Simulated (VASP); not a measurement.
# CsTiAlO4 (Imm2) in VASP: electric field gradients with PBE

Aim: the electric field gradients of CsTiAlO4 with PBE.

Program: VASP 6.6.1. These are calculated values, not measurements. Logs are shortened: lines on timing, memory, paths and dates and some standing lists are left out, and cuts for length are marked.

## Step 1: Starting point

It takes space group Imm2 (No. 44, orthorhombic). Conventional cell: a = 5.822 Å, b = 9.162 Å, c = 10.144 Å, α = 90.00°, β = 90.00°, γ = 90.00°. Cs (site symmetry mm2) is surrounded by 11 O at 3.29 to 3.79 Å. Cs (site symmetry mm2) has 11 O at 3.29 to 3.78 Å as nearest neighbours. Ti (site symmetry m) is surrounded by 4 O at 1.81 to 1.83 Å. Al (site symmetry m) is surrounded by 4 O at 1.72 to 1.79 Å. O (site symmetry 1) has 1 Al at 1.79 Å and 1 Ti at 1.82 Å as nearest neighbours. Around O (site symmetry m) lie 1 Al at 1.77 Å and 1 Ti at 1.81 Å. O (site symmetry mm2) has 2 Al at 1.72 Å as nearest neighbours. O (site symmetry mm2) is surrounded by 2 Ti at 1.83 Å.

The cell comes from a database or a generator and needn't be the stable form of this composition.

## Step 2: Electric field gradients, PBE

INCAR

```
SYSTEM = CsTiAlO4
PREC = Accurate
ENCUT = 520
EDIFF = 1E-8
ISMEAR = -1
SIGMA = 0.02
LREAL = .False.
LASPH = .True.
NELM = 100
ALGO = Fast
ISIF = 2
LWAVE = .False.
LCHARG = .False.
GGA = PE
LEFG = .True.
NBANDS = 61
```

KPOINTS

```
Automatic mesh
0
Gamma
  5 5 5
  0 0 0
```

POSCAR

```
CsTiAlO4
1.0
   -2.9108200000      4.5810120000      5.0722440000
    2.9108200000     -4.5810120000      5.0722440000
    2.9108200000      4.5810120000     -5.0722440000
Cs Ti Al O
2 2 2 8
Direct
    0.4515070000      0.9515070000      0.5000000000
    0.0483340000      0.0483340000      0.0000000000
    0.4693010000      0.6685475000      0.8007535000
    0.8677940000      0.6685475000      0.1992465000
    0.6426880000      0.3307850000      0.3119030000
    0.0188820000      0.3307850000      0.6880970000
    0.0192810000      0.4965650000      0.0120170000
    0.0192810000      0.0072640000      0.5227160000
    0.4845480000      0.4965650000      0.4772840000
    0.4845480000      0.0072640000      0.9879830000
    0.7477040000      0.4967635000      0.2509405000
    0.2458230000      0.4967635000      0.7490595000
    0.8249260000      0.3249260000      0.5000000000
    0.6753860000      0.6753860000      0.0000000000
```

Potentials or basis: VASP PAW PBE potentials, release 64 (Cs_sv, Ti_sv, Al, O).

Started as:

```sh
$ cat potpaw_PBE.64/Cs_sv/POTCAR potpaw_PBE.64/Ti_sv/POTCAR potpaw_PBE.64/Al/POTCAR potpaw_PBE.64/O/POTCAR > POTCAR
$ mpirun -np 1 vasp_std > vasp.out
```

OUTCAR:

```text
SYSTEM = CsTiAlO4
   PREC = Accurate
   ENCUT = 520
   EDIFF = 1E-8
   ISMEAR = -1
   LREAL = .False.
   LASPH = .True.
   NELM = 100
   ISIF = 2
   GGA = PE

 ion  position               nearest neighbor table
   1  0.452  0.952  0.500-
   2  0.048  0.048  0.000-
   3  0.469  0.669  0.801-  12 1.81   9 1.82  10 1.82  14 1.83
   4  0.868  0.669  0.199-  11 1.81   8 1.82   7 1.82  14 1.83
   5  0.643  0.331  0.312-  13 1.72  11 1.77   9 1.79  10 1.79
   6  0.019  0.331  0.688-  13 1.72  12 1.77   7 1.79   8 1.79
   7  0.019  0.497  0.012-   6 1.79   4 1.82
   8  0.019  0.007  0.523-   6 1.79   4 1.82
   9  0.485  0.497  0.477-   5 1.79   3 1.82
  10  0.485  0.007  0.988-   5 1.79   3 1.82
  11  0.748  0.497  0.251-   5 1.77   4 1.81
  12  0.246  0.497  0.749-   6 1.77   3 1.81
  13  0.825  0.325  0.500-   5 1.72   6 1.72
  14  0.675  0.675  0.000-   3 1.83   4 1.83

  LATTYP: Found a body centered orthorhombic cell.
 ALAT       =     5.8216400000
 B/A-ratio  =     1.5737874551
 C/A-ratio  =     1.7425481479

  Lattice vectors:

 A1 = (  -2.9108200000,   4.5810120000,   5.0722440000)
 A2 = (   2.9108200000,  -4.5810120000,   5.0722440000)
 A3 = (   2.9108200000,   4.5810120000,  -5.0722440000)

Analysis of symmetry for initial positions (statically):
=====================================================================
 Subroutine PRICEL returns:
 Original cell was already a primitive cell.

 Routine SETGRP: Setting up the symmetry group for a
 body centered orthorhombic supercell.

 Subroutine GETGRP returns: Found  4 space group operations
 (whereof  4 operations were pure point group operations)
 out of a pool of  8 trial point group operations.

The static configuration has the point symmetry C_2v.

Analysis of symmetry for dynamics (positions and initial velocities):
=====================================================================
 Subroutine PRICEL returns:
 Original cell was already a primitive cell.

 Routine SETGRP: Setting up the symmetry group for a
 body centered orthorhombic supercell.

 Subroutine GETGRP returns: Found  4 space group operations
 (whereof  4 operations were pure point group operations)
 out of a pool of  8 trial point group operations.

[... 1716 lines left out ...]
 -----------------------------------------------------------------------------------
      2.91082     -0.00000      4.58031         0.000000      0.000000     -0.084194
      0.00000      0.00000      0.49032        -0.000000      0.000000      0.090620
      2.91082      2.75551      1.70983        -0.000000     -0.095189     -0.107044
      0.00000      1.82550      6.78207         0.000000      0.095189     -0.107044
      0.00000      2.85766      3.35564        -0.000000     -0.022262      0.014457
      2.91082      1.72335     -1.71660         0.000000      0.022262      0.014457
      1.42427     -2.13139      2.55554         0.044102      0.029507     -0.014469
      1.48655      2.44962     -2.51670        -0.044102      0.029507     -0.014469
      1.42427      2.13139      2.55554         0.044102     -0.029507     -0.014469
      1.48655      6.71241     -2.51670        -0.044102     -0.029507     -0.014469
      0.00000      2.29912      5.03941         0.000000      0.039183      0.143548
      2.91082      2.28189     -0.03283        -0.000000     -0.039183      0.143548
      0.00000      4.58101      3.29621        -0.000000      0.000000     -0.031171
      0.00000      0.00000      6.85145        -0.000000      0.000000     -0.019300
 -----------------------------------------------------------------------------------
    total drift:                               -0.000001      0.000001      0.000933

  FREE ENERGIE OF THE ION-ELECTRON SYSTEM (eV)
  ---------------------------------------------------
  free  energy   TOTEN  =      -104.3233830088 eV

  energy  without entropy=     -104.3233830088  energy(sigma->0) =     -104.32338301

 Electric field gradients (V/A^2)
---------------------------------------------------------------------
 ion       V_xx      V_yy      V_zz      V_xy      V_xz      V_yz
---------------------------------------------------------------------
   1     -13.367    18.079    -4.712     0.000     0.000     0.000
   2      -8.184    23.837   -15.654    -0.000    -0.000    -0.000
   3      -5.936    20.709   -14.772     0.000     0.000     3.061
   4      -5.936    20.709   -14.772     0.001     0.001    -3.059
   5       9.026   -15.208     6.183     0.000    -0.000    -0.264
   6       9.026   -15.208     6.183     0.000     0.000     0.264
   7      10.014    -6.499    -3.516     8.272   -12.843    -4.149
   8      10.014    -6.498    -3.516    -8.273    12.841    -4.149
   9      10.015    -6.498    -3.516    -8.272   -12.843     4.146
  10      10.013    -6.498    -3.515     8.272    12.841     4.146
  11      -9.802    -9.616    19.417    -0.001    -0.001    -7.285
  12      -9.802    -9.616    19.417    -0.001    -0.001     7.282
  13     -21.714    42.007   -20.292    -0.001    -0.001    -0.002
  14      -5.610    14.695    -9.086    -0.001    -0.001    -0.002
---------------------------------------------------------------------

 Electric field gradients after diagonalization (V/A^2)
 (convention: |V_zz| > |V_xx| > |V_yy|)
----------------------------------------------------------------------
 ion       V_xx      V_yy      V_zz     asymmetry (V_yy - V_xx)/ V_zz
----------------------------------------------------------------------
   1     -13.367    -4.712    18.079       0.479
   2     -15.654    -8.184    23.837       0.313
   3     -15.034    -5.936    20.971       0.434
   4     -15.034    -5.936    20.971       0.434
   5       9.026     6.186   -15.212       0.187
   6       9.026     6.186   -15.212       0.187
   7     -11.514    -9.363    20.876       0.103
   8     -11.512    -9.363    20.875       0.103
   9     -11.515    -9.360    20.875       0.103
  10     -11.514    -9.359    20.873       0.103
  11     -11.341    -9.802    21.143       0.073
  12     -11.340    -9.802    21.141       0.073
  13     -21.714   -20.292    42.007       0.034
  14      -9.086    -5.610    14.695       0.237
----------------------------------------------------------------------

           NMR quadrupolar parameters

 Cq : quadrupolar parameter    Cq=e*Q*V_zz/h
 eta: asymmetry parameters     (V_yy - V_xx)/ V_zz
 Q  : nuclear electric quadrupole moment in mb (millibarn)
----------------------------------------------------------------------
 ion       Cq(MHz)       eta       Q (mb)
----------------------------------------------------------------------
   1       0.044       0.479       1.000
   2       0.058       0.313       1.000
   3       0.051       0.434       1.000
   4       0.051       0.434       1.000
   5      -0.037       0.187       1.000
   6      -0.037       0.187       1.000
   7       0.050       0.103       1.000
   8       0.050       0.103       1.000
   9       0.050       0.103       1.000
  10       0.050       0.103       1.000
  11       0.051       0.073       1.000
  12       0.051       0.073       1.000
  13       0.102       0.034       1.000
  14       0.036       0.237       1.000
----------------------------------------------------------------------
```

stdout:

```text
POSCAR found type information on POSCAR CsTiAlO
[... 75 lines left out ...]
 num prob  num prob  num prob  num prob  num prob WARNING in EDDRMM: call to ZHEGV failed, returncode =   8  4     32
 num prob  num prob  num prob  num prob  num prob  num prob  num prob  num prob  num prob  num prob  num prob  num prob  num prob  num prob  num prob  num prob  num prob  num prob  num prob WARNING in EDDRMM: call to ZHEGV failed, returncode =   8  4     41
 num prob  num prob  num prob  num prob  num prob  num prob  num prob  num prob  num prob  num prob  num prob  num prob  num prob  num prob  num prob  num prob  num prob  num prob  num prob  num prob  num prob  num prob  num prob  num prob  num prob  num prob WARNING in EDDRMM: call to ZHEGV failed, returncode =   8  4     36
 num prob  num prob  num prob  num prob  num prob  num prob  num prob  num prob  nu
```

It took 20 min on 1 thread of AMD EPYC 9R45 (Zen 5), shared host; peak memory 0.63 GiB.

Results:

- Free energy: -104.3234 eV
- Pressure: 0.0 GPa
- Largest force: 0.149 eV/Å
- Band gap on the k mesh: 3.96 eV, indirect (least direct gap 3.97 eV)

Forces in eV/Å, atoms in the order of the input:
```
Cs   0.000  0.000 -0.084
Cs   0.000  0.000  0.091
Ti   0.000 -0.095 -0.107
Ti   0.000  0.095 -0.107
Al   0.000 -0.022  0.014
Al   0.000  0.022  0.014
O    0.044  0.030 -0.014
O   -0.044  0.030 -0.014
O    0.044 -0.030 -0.014
O   -0.044 -0.030 -0.014
O    0.000  0.039  0.144
O    0.000 -0.039  0.144
O    0.000  0.000 -0.031
O    0.000  0.000 -0.019
```

Electric field gradients, principal values (V/Å²):
| atom | Vxx | Vyy | Vzz |
| --- | --- | --- | --- |
| 1 Cs | -4.712 | -13.367 | 18.079 |
| 2 Cs | -8.184 | -15.654 | 23.837 |
| 3 Ti | -5.936 | -15.034 | 20.971 |
| 4 Ti | -5.936 | -15.034 | 20.971 |
| 5 Al | 6.186 | 9.026 | -15.212 |
| 6 Al | 6.186 | 9.026 | -15.212 |
| 7 O | -9.363 | -11.514 | 20.876 |
| 8 O | -9.363 | -11.512 | 20.875 |
| 9 O | -9.360 | -11.515 | 20.875 |
| 10 O | -9.359 | -11.514 | 20.873 |
| 11 O | -9.802 | -11.341 | 21.143 |
| 12 O | -9.802 | -11.340 | 21.141 |
| 13 O | -20.292 | -21.714 | 42.007 |
| 14 O | -5.610 | -9.086 | 14.695 |

Caveat: spin-orbit coupling is left out, which moves the levels of the heavy elements; an odd mesh through Γ misses points on the zone boundary, where band edges often lie.
